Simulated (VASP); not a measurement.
A run of VASP 6.6.1 is set up as follows.

The input INCAR:

```
  PREC = Accurate
  ENCUT = 520
  EDIFF = 1E-7
  ISMEAR = 0
  SIGMA = 0.05
  LREAL = F
  LASPH = T
  NELM = 150
  ALGO = Normal
  ISIF = 2
  LWAVE = F
  LCHARG = F
  ISPIN = 2
  MAGMOM = 0 4 0 0 0
  LORBIT = 11
  LMAXMIX = 4
  GGA = PE
  NBANDS = 30
```

KPOINTS

```
regular mesh
0
Gamma
  8 8 8
```

POSCAR

```
SrFeO3
1.0
    3.8288137933      0.0000000000      0.0000000000
    0.0000000000      3.8288137933      0.0000000000
    0.0000000000      0.0000000000      3.8288137933
Sr Fe O
1 1 3
Direct
    0.0000000000      0.0000000000      0.0000000000
    0.5000000000      0.5000000000      0.5000000000
    0.0000000000      0.5000000000      0.5000000000
    0.5000000000      0.0000000000      0.5000000000
    0.5000000000      0.5000000000      0.0000000000
```

Potentials or basis: VASP PAW PBE potentials, release 64 (Sr_sv, Fe, O).

Launch:

```sh
$ cat potpaw_PBE.64/Sr_sv/POTCAR potpaw_PBE.64/Fe/POTCAR potpaw_PBE.64/O/POTCAR > POTCAR
$ mpirun -np 1 vasp_std > vasp.out
```

**Question.** Predict the pressure.

**Answer.** 3.6 GPa.

**Question.** Estimate the site moments.

**Answer.** Sr +0.01; Fe +2.93; O +0.16 μB.

**Question.** Estimate the net moment.

**Answer.** 3.62 μB per cell.

**Question.** Predict the band gap on the k mesh.

**Answer.** None (metal or under the smearing width).

Caveat: a cell with one magnetic atom can't hold antiferromagnetic order, which such compounds often take; semilocal functionals often make such compounds metallic where correlation or magnetic order opens a gap, which also shifts bond lengths. With open d or f shells a metallic result of PBE can be an artefact of self-interaction; +U or a hybrid may open a gap.

Timing: the PBE single point behind this (5 atoms in its input) needed 74 s of wall time on one MPI rank of Intel Xeon Platinum 8559C (Emerald Rapids). The host was shared with other jobs, which can slow a run.
